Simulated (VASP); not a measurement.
# BeS: convergence, band structure

BeS, F-43m (no. 216), 2 atoms in the cell. TB-mBJ; PAW potentials S, Be (PBE set). VASP 6.6.1.

Wanted: band energies at the path's corners within 0.02 eV; smallest gap over path and mesh within 0.01 eV.

What the run is for: bands; Accuracy asked: standard; Route: KPOINTS_OPT.

Caution: the series after EDIFF ran at its loose choice, so their scatter is partly unfinished convergence.

Band energies at the path's corners: the two highest filled and two next bands alone, counted from the valence top.

POSCAR:
```
BeS
1.0
    0.0000000000      2.4250000000      2.4250000000
    2.4250000000      0.0000000000      2.4250000000
    2.4250000000      2.4250000000      0.0000000000
S Be
1 1
Direct
    0.7500000000      0.7500000000      0.7500000000
    0.0000000000      0.0000000000      0.0000000000
```

The series start from Plane-wave cutoff (eV): 300; k-point mesh: 6 × 6 × 6; Electronic threshold (eV): 1e-6; Precision mode (PREC): Accurate; Bands in all (NBANDS): 16; Aspherical gradient terms in the spheres (LASPH): yes. Each series keeps the choices made before it, and each single choice may use up half of a tolerance. Times cover all steps of a run.

## Plane-wave cutoff (eV)

| Plane-wave cutoff (eV) | Band energies at the path's corners, largest deviation (eV) | Smallest gap over path and mesh (eV) | Time (s) |
|---|---|---|---|
| 210 | 0.038 | 4.359 | 22 |
| 260 | 0.029 | 4.335 | 30 |
| 300 | 0.028 | 4.330 | 42 |
| 340 | 0.024 | 4.331 | 61 |
| 420 | 0.011 | 4.340 | 62 |
| 520 (reference) | 0.000 | 4.351 | 91 |

Chosen: 520; the next looser run is off by more than half of the tolerance, so convergence isn't shown beyond this value.

## k-point mesh

| k-point mesh | Band energies at the path's corners, largest deviation (eV) | Smallest gap over path and mesh (eV) | Time (s) |
|---|---|---|---|
| 3 × 3 × 3 | 0.061 | 4.411 | 67 |
| 4 × 4 × 4 | 0.014 | 4.365 | 65 |
| 5 × 5 × 5 | 0.004 | 4.354 | 82 |
| 6 × 6 × 6 | 0.001 | 4.351 | 91 |
| 8 × 8 × 8 | 0.000 | 4.351 | 130 |
| 10 × 10 × 10 (reference) | 0.000 | 4.351 | 144 |

Chosen: 5 × 5 × 5, the loosest value from which every tighter one stays within half of the tolerance.

## Electronic threshold (eV)

| Electronic threshold (eV) | Band energies at the path's corners, largest deviation (eV) | Smallest gap over path and mesh (eV) | Time (s) |
|---|---|---|---|
| 0.001 | 0.000 | 4.354 | 37 |
| 0.0001 | 0.000 | 4.354 | 44 |
| 1e-5 | 0.000 | 4.354 | 57 |
| 1e-6 | 0.000 | 4.354 | 58 |
| 1e-7 (reference) | 0.000 | 4.354 | 66 |

Chosen: 0.001.

## Precision mode (PREC)

| Precision mode (PREC) | Band energies at the path's corners, largest deviation (eV) | Smallest gap over path and mesh (eV) | Time (s) |
|---|---|---|---|
| SingleN | 0.003 | 4.357 | 19 |
| Normal | 0.000 | 4.354 | 20 |
| Accurate (reference) | 0.000 | 4.354 | 37 |

Chosen: SingleN.

## Bands in all (NBANDS)

| Bands in all (NBANDS) | Band energies at the path's corners, largest deviation (eV) | Smallest gap over path and mesh (eV) | Time (s) |
|---|---|---|---|
| 7 | 0.003 | 4.357 | 15 |
| 8 | 0.002 | 4.357 | 12 |
| 10 | 0.027 | 4.369 | 11 |
| 16 | 0.001 | 4.357 | 19 |
| 26 (reference) | 0.000 | 4.356 | 25 |

Chosen: 16.

All of these runs have EDIFF = 0.001, as chosen above, so part of the differences may be unfinished self-consistency.

## Aspherical gradient terms in the spheres (LASPH)

| Aspherical gradient terms in the spheres (LASPH) | Band energies at the path's corners, largest deviation (eV) | Smallest gap over path and mesh (eV) | Time (s) |
|---|---|---|---|
| yes | 0.000 | 4.357 | 19 |
| no | 0.000 | 4.357 | 13 |

Chosen: yes; no other choice that stays within half of the tolerance saves 30 % of the time.

## All choices together

| Input | Band energies at the path's corners, largest deviation (eV) | Smallest gap over path and mesh (eV) | Time (s) |
|---|---|---|---|
| the program's defaults (naive) | 0.027 | 4.338 | 12 |
| chosen settings | 0.006 | 4.357 | 19 |
| reference settings throughout | 0.000 | 4.351 | 419 |

The chosen settings stay within the tolerance of the reference run, but the reference itself isn't shown to be converged in: Plane-wave cutoff (eV).

## The input

INCAR.step1:
```
SYSTEM = BeS
  ISMEAR = 0
  SIGMA = 0.03
  LWAVE = .True.
  LCHARG = .False.
  NBANDS = 16
  PREC = SingleN
  LASPH = .True.
  LREAL = .False.
  ALGO = Normal
  EDIFF = 0.001
  NELM = 120
  GGA_COMPAT = .False.
  ENCUT = 520
  EFERMI = MIDGAP
  GGA = PE
```

INCAR.step2, as INCAR.step1 but for:
```
- LWAVE = .True.
- GGA = PE
+ METAGGA = MBJ
+ LWAVE = .False.
+ LMIXTAU = .True.
+ ISTART = 1
```

KPOINTS:
```
Automatic mesh
0
Gamma
  5 5 5
  0 0 0
```

KPOINTS_OPT:
```
path GXWKGLUWLK,UX
5
line-mode
reciprocal
 0.0000000000  0.0000000000  0.0000000000  G
 0.5000000000  0.0000000000  0.5000000000  X

 0.5000000000  0.0000000000  0.5000000000  X
 0.5000000000  0.2500000000  0.7500000000  W

 0.5000000000  0.2500000000  0.7500000000  W
 0.3750000000  0.3750000000  0.7500000000  K

 0.3750000000  0.3750000000  0.7500000000  K
 0.0000000000  0.0000000000  0.0000000000  G

 0.0000000000  0.0000000000  0.0000000000  G
 0.5000000000  0.5000000000  0.5000000000  L

 0.5000000000  0.5000000000  0.5000000000  L
 0.6250000000  0.2500000000  0.6250000000  U

 0.6250000000  0.2500000000  0.6250000000  U
 0.5000000000  0.2500000000  0.7500000000  W

 0.5000000000  0.2500000000  0.7500000000  W
 0.5000000000  0.5000000000  0.5000000000  L

 0.5000000000  0.5000000000  0.5000000000  L
 0.3750000000  0.3750000000  0.7500000000  K

 0.6250000000  0.2500000000  0.6250000000  U
 0.5000000000  0.0000000000  0.5000000000  X
```

Commands (each step's output is kept before the next begins):
```
cat potpaw_PBE.64/S/POTCAR potpaw_PBE.64/Be/POTCAR > POTCAR
cp INCAR.step1 INCAR
mpirun -np 1 vasp_std > vasp.out
cp INCAR.step2 INCAR
mpirun -np 1 vasp_std > vasp.out
```

Limits: 5 points a segment give these numbers, but are too few to draw the bands.

The chosen input took VASP 6.6.1 19 s on 1 core (AMD EPYC 7R43 (Zen 3)), a shared host.

## An input that fails: too few bands

VASP's message: The number of bands is not sufficient to hold all electrons. I am sorry, but this calculation does not make sense. If you want to calculate only selected states, you need to set either EFERMI or EREF. EREF specifies around which energy states are supposed to be calculated. I found NBANDS = 3, NELECT = ….

Changes against the starting input:
```
- NBANDS = 16
- NELM = 120
+ NBANDS = 3
+ NELM = 98
```
